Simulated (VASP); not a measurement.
# SrIr2 (Fd-3m) in VASP: relaxation of cell and atoms with LDA

Aim: the relaxation of cell and atoms of SrIr2 with LDA.

Program: VASP 6.6.1. These are calculated values, not measurements. Logs are shortened: lines on timing, memory, paths and dates and some standing lists are left out, and cuts for length are marked.

### Step 1. The cell of the first run

It takes space group Fd-3m (No. 227, cubic). The conventional cell has a = 7.793 Å, b = 7.793 Å, c = 7.793 Å, α = 90.00°, β = 90.00°, γ = 90.00°. Within 4.3 Å of Sr (site symmetry -43m) lie 12 Ir at 3.23 Å and 4 Sr at 3.37 Å. Within 3.6 Å of Ir (site symmetry -3m) lie 6 Ir at 2.76 Å and 6 Sr at 3.23 Å.

### Step 2. Relaxation of cell and atoms, LDA, non-collinear spin, zero start, spin-orbit coupling

INCAR reads:

```
SYSTEM = SrIr2
PREC = Accurate ; ENCUT = 600
EDIFF = 1E-6 ; ISMEAR = 0
SIGMA = 0.1 ; LREAL = .False.
LASPH = .True. ; NELM = 150
ALGO = Normal ; ISIF = 3
LWAVE = .False. ; LCHARG = .False.
MAGMOM = 0 0 0 0 0 0 0 0 0 0 0 0 0 0 0 0 0 0 ; LORBIT = 11
LSORBIT = .True. ; GGA_COMPAT = .False.
LORBMOM = .True. ; LMAXMIX = 4
IBRION = 2 ; NSW = 80
EDIFFG = -0.005 ; KPAR = 4
```

KPOINTS reads:

```
regular mesh
0
Gamma
  8 8 8
  0 0 0
```

POSCAR reads:

```
SrIr2
1.0
    0.0000000000      3.8966000000      3.8966000000
    3.8966000000      0.0000000000      3.8966000000
    3.8966000000      3.8966000000      0.0000000000
Sr Ir
2 4
Direct
    0.2500000000      0.2500000000      0.2500000000
    0.0000000000      0.0000000000      0.0000000000
    0.6250000000      0.1250000000      0.6250000000
    0.6250000000      0.6250000000      0.1250000000
    0.1250000000      0.6250000000      0.6250000000
    0.6250000000      0.6250000000      0.6250000000
```

Potentials or basis: VASP PAW LDA potentials, release 64 (Sr_sv, Ir).

Run with:

```console
cat potpaw_LDA.64/Sr_sv/POTCAR potpaw_LDA.64/Ir/POTCAR > POTCAR
mpirun -np 4 vasp_ncl > vasp.out
```

OUTCAR:

```text
SYSTEM = SrIr2
   PREC = Accurate
   ENCUT = 600
   EDIFF = 1E-6
   ISMEAR = 0
   LREAL = .False.
   LASPH = .True.
   NELM = 150
   ISIF = 3
   LORBIT = 11
   LSORBIT = .True.
   IBRION = 2
   NSW = 80
   EDIFFG = -0.005

 ion  position               nearest neighbor table
   1  0.250  0.250  0.250-   3 3.23   5 3.23   3 3.23   5 3.23   4 3.23   6 3.23   4 3.23   6 3.23
                             6 3.23   3 3.23   4 3.23   5 3.23   2 3.37   2 3.37   2 3.37   2 3.37
   2  0.000  0.000  0.000-   4 3.23   6 3.23   4 3.23   6 3.23   3 3.23   5 3.23   3 3.23   5 3.23
                             6 3.23   5 3.23   4 3.23   3 3.23   1 3.37   1 3.37   1 3.37   1 3.37
   3  0.625  0.125  0.625-   6 2.76   4 2.76   4 2.76   5 2.76   6 2.76   5 2.76   2 3.23   1 3.23
                             2 3.23   1 3.23   2 3.23   1 3.23
   4  0.625  0.625  0.125-   6 2.76   3 2.76   5 2.76   6 2.76   3 2.76   5 2.76   2 3.23   1 3.23
                             2 3.23   1 3.23   1 3.23   2 3.23
   5  0.125  0.625  0.625-   6 2.76   4 2.76   3 2.76   3 2.76   4 2.76   6 2.76   2 3.23   1 3.23
                             2 3.23   1 3.23   1 3.23   2 3.23
   6  0.625  0.625  0.625-   3 2.76   4 2.76   5 2.76   4 2.76   3 2.76   5 2.76   2 3.23   1 3.23
                             2 3.23   1 3.23   2 3.23   1 3.23

  LATTYP: Found a face centered cubic cell.
 ALAT       =     7.7932000000

  Lattice vectors:

 A1 = (   0.0000000000,   3.8966000000,   3.8966000000)
 A2 = (   3.8966000000,   0.0000000000,   3.8966000000)
 A3 = (   3.8966000000,   3.8966000000,   0.0000000000)

Analysis of symmetry for initial positions (statically):
=====================================================================
 Subroutine PRICEL returns:
 Original cell was already a primitive cell.

 Routine SETGRP: Setting up the symmetry group for a
 face centered cubic supercell.

 Subroutine GETGRP returns: Found 48 space group operations
 (whereof 24 operations were pure point group operations)
 out of a pool of 48 trial point group operations.

The static configuration has the point symmetry T_d .
 The point group associated with its full space group is O_h .

Analysis of symmetry for dynamics (positions and initial velocities):
=====================================================================
 Subroutine PRICEL returns:
 Original cell was already a primitive cell.

 Routine SETGRP: Setting up the symmetry group for a
 face centered cubic supercell.

 Subroutine GETGRP returns: Found 48 space group operations
 (whereof 24 operations were pure point group operations)
 out of a pool of 48 trial point group operations.

The dynamic configuration has the point symmetry T_d .
 The point group associated with its full space group is O_h .

Analysis of structural, dynamic, and magnetic symmetry:
=====================================================================
 Subroutine PRICEL returns:
 Original cell was already a primitive cell.
[... 2166 lines left out ...]
           -0.000   0.000   0.000

 orbital moment (y)

 # of ion     p       d       tot
 ----------------------------------------
  1        -0.000   0.000   0.000
  2        -0.000  -0.000  -0.000
  3         0.000  -0.000  -0.000
  4        -0.000   0.000   0.000
  5         0.000   0.000   0.000
  6         0.000  -0.000  -0.000
 ----------------------------------------
           -0.000  -0.000  -0.000

 orbital moment (z)

 # of ion     p       d       tot
 ----------------------------------------
  1         0.000  -0.000  -0.000
  2         0.000   0.000   0.000
  3        -0.000   0.000  -0.000
  4        -0.000   0.000  -0.000
  5         0.000   0.000   0.000
  6        -0.000   0.000  -0.000
 ----------------------------------------
           -0.000  -0.000  -0.000

 Spin-Orbit-Coupling matrix elements

 Ion:    1  E_soc:     -0.2038118
 l=   1
     0.0000000    -0.0337621    -0.0337621
    -0.0337621     0.0000000    -0.0337621
    -0.0337621    -0.0337621     0.0000000
 l=   2
     0.0000000    -0.0000470     0.0000000    -0.0000470    -0.0001594
    -0.0000470     0.0000000    -0.0001196    -0.0000470    -0.0000399
     0.0000000    -0.0001196     0.0000000    -0.0001196     0.0000000
    -0.0000470    -0.0000470    -0.0001196     0.0000000    -0.0000399
    -0.0001594    -0.0000399     0.0000000    -0.0000399     0.0000000
 l=   3
     0.0000000     0.0000000     0.0000000     0.0000000     0.0000000     0.0000000     0.0000000
     0.0000000     0.0000000     0.0000000     0.0000000     0.0000000     0.0000000     0.0000000
     0.0000000     0.0000000     0.0000000     0.0000000     0.0000000     0.0000000     0.0000000
     0.0000000     0.0000000     0.0000000     0.0000000     0.0000000     0.0000000     0.0000000
[... 89 lines left out ...]
 l=   2
     0.0000000    -0.0168179     0.0000000    -0.0168179    -0.0863573
    -0.0168179     0.0000000    -0.0647680    -0.0168179    -0.0215893
     0.0000000    -0.0647680     0.0000000    -0.0647680     0.0000000
    -0.0168179    -0.0168179    -0.0647680     0.0000000    -0.0215893
    -0.0863573    -0.0215893     0.0000000    -0.0215893     0.0000000
 l=   3
     0.0000000     0.0000000     0.0000000     0.0000000     0.0000000     0.0000000     0.0000000
     0.0000000     0.0000000     0.0000000     0.0000000     0.0000000     0.0000000     0.0000000
     0.0000000     0.0000000     0.0000000     0.0000000     0.0000000     0.0000000     0.0000000
     0.0000000     0.0000000     0.0000000     0.0000000     0.0000000     0.0000000     0.0000000
     0.0000000     0.0000000     0.0000000     0.0000000     0.0000000     0.0000000     0.0000000
     0.0000000     0.0000000     0.0000000     0.0000000     0.0000000     0.0000000     0.0000000
     0.0000000     0.0000000     0.0000000     0.0000000     0.0000000     0.0000000     0.0000000

 total charge

# of ion       s       p       d       tot
------------------------------------------
    1        2.042   5.822   0.366   8.230
    2        2.042   5.822   0.366   8.230
    3        0.750   0.537   7.034   8.321
    4        0.750   0.537   7.034   8.321
    5        0.750   0.537   7.034   8.321
    6        0.750   0.537   7.034   8.321
--------------------------------------------------
tot          7.085  13.790  28.870  49.745

 magnetization (x)

# of ion       s       p       d       tot
------------------------------------------
    1       -0.000  -0.000  -0.000  -0.000
    2       -0.000   0.000  -0.000  -0.000
    3       -0.000   0.000  -0.000  -0.000
    4        0.000  -0.000  -0.000  -0.000
    5        0.000  -0.000   0.000  -0.000
    6       -0.000  -0.000  -0.000  -0.000
--------------------------------------------------
tot         -0.000  -0.000  -0.000  -0.000

 magnetization (y)

# of ion       s       p       d       tot
------------------------------------------
    1       -0.000   0.000   0.000   0.000
    2       -0.000   0.000   0.000   0.000
    3        0.000  -0.000   0.000  -0.000
    4        0.000   0.000  -0.000  -0.000
    5       -0.000   0.000  -0.000   0.000
    6       -0.000  -0.000  -0.000  -0.000
--------------------------------------------------
tot         -0.000   0.000   0.000   0.000

 magnetization (z)

# of ion       s       p       d       tot
------------------------------------------
    1       -0.000  -0.000  -0.000  -0.000
    2       -0.000  -0.000  -0.000  -0.000
    3        0.000   0.000   0.000   0.000
    4        0.000   0.000  -0.000  -0.000
    5        0.000   0.000   0.000   0.000
    6        0.000   0.000   0.000   0.000
--------------------------------------------------
tot         -0.000  -0.000  -0.000  -0.000
```

OSZICAR:

```text
N       E                     dE             d eps       ncg     rms          rms(c)
DAV:   1     0.669400437581E+03    0.66940E+03   -0.26922E+04  3828   0.185E+03
DAV:   2     0.226858917152E+02   -0.64671E+03   -0.62949E+03  3860   0.542E+02
[... 76 lines left out ...]
DAV:   3    -0.486972546920E+02    0.46601E-04   -0.19854E-04  5274   0.812E-02    0.598E-02
DAV:   4    -0.486972177882E+02    0.36904E-04   -0.95511E-05  5270   0.434E-02    0.682E-02
DAV:   5    -0.486972150098E+02    0.27784E-05   -0.46894E-05  6424   0.250E-02    0.450E-02
DAV:   6    -0.486972173751E+02   -0.23653E-05   -0.25528E-06  3896   0.865E-03    0.328E-02
DAV:   7    -0.486972190342E+02   -0.16591E-05   -0.39243E-06  4704   0.794E-03    0.625E-03
DAV:   8    -0.486972188536E+02    0.18058E-06   -0.89857E-07  2286   0.630E-03
   7 F= -.48697219E+02 E0= -.48679767E+02  d E =-.615968E-04  mag=     0.0000    -0.0000     0.0000
```

CONTCAR:

```text
SrIr2
   1.00000000000000
     0.0000000000000000    3.8046085536917675    3.8046085536917675
     3.8046085536917675    0.0000000000000000    3.8046085536917675
     3.8046085536917675    3.8046085536917675    0.0000000000000000
  Sr              Ir
     2     4
Direct
     0.2500000000000000    0.2500000000000000    0.2500000000000000
     0.0000000000000000    0.0000000000000000    0.0000000000000000
     0.6250000000000000    0.1250000000000000    0.6250000000000000
     0.6250000000000000    0.6250000000000000    0.1250000000000000
     0.1250000000000000    0.6250000000000000    0.6250000000000000
     0.6250000000000000    0.6250000000000000    0.6250000000000000

  0.00000000E+00  0.00000000E+00  0.00000000E+00
  0.00000000E+00  0.00000000E+00  0.00000000E+00
  0.00000000E+00  0.00000000E+00  0.00000000E+00
  0.00000000E+00  0.00000000E+00  0.00000000E+00
  0.00000000E+00  0.00000000E+00  0.00000000E+00
  0.00000000E+00  0.00000000E+00  0.00000000E+00
```

It took 22 min on 4 MPI ranks of Intel Xeon 6975P-C (Granite Rapids), shared host; peak memory 0.92 GiB.

What came out:

```yaml
Free_energy: -48.6972 eV
Relaxed_volume: 18.36 Å³/atom
Relaxed_cell: a = 5.381 Å, b = 5.381 Å, c = 5.381 Å, α = 60.00°, β = 60.00°, γ = 60.00°
Space_group_after_relaxing_to_0.05_Å: Fd-3m (No. 227)
Energy_gained_by_relaxing: 47.8 meV/atom
Ionic_steps: 7
Pressure_after_relaxing: 0.0 GPa
Net_moment: 0.00 μB per cell
Valence_electrons_inside_the_program's_atomic_spheres: Sr 8.23; Ir 8.32
```

The path:
| step | energy change (eV) | largest force (eV/Å) | pressure (GPa) | volume (Å³) |
| --- | --- | --- | --- | --- |
| 1 | 0.0000 | 0.0000 | -10.47 | 118.33 |
| 2 | 0.6952 | 0.0000 | 28.18 | 97.59 |
| 3 | -0.2866 | 0.0000 | -0.45 | 110.43 |
| 4 | -0.2870 | 0.0000 | -0.08 | 110.19 |
| 5 | -0.2870 | 0.0000 | 0.17 | 110.03 |
| 6 | -0.2869 | 0.0000 | -0.24 | 110.30 |
| 7 | -0.2870 | 0.0000 | -0.01 | 110.14 |

Final structure:
```
Sr Ir
1.0
     0.00000    3.80461    3.80461
     3.80461    0.00000    3.80461
     3.80461    3.80461    0.00000
Sr Ir
2 4
Direct
  0.25000 0.25000 0.25000
  0.00000 0.00000 0.00000
  0.62500 0.12500 0.62500
  0.62500 0.62500 0.12500
  0.12500 0.62500 0.62500
  0.62500 0.62500 0.62500
```

Moments on the atoms (μB; x, y, z):
```
Sr  0.00 0.00 0.00
Sr  0.00 0.00 0.00
Ir  0.00 0.00 0.00
Ir  0.00 0.00 0.00
Ir  0.00 0.00 0.00
Ir  0.00 0.00 0.00
```
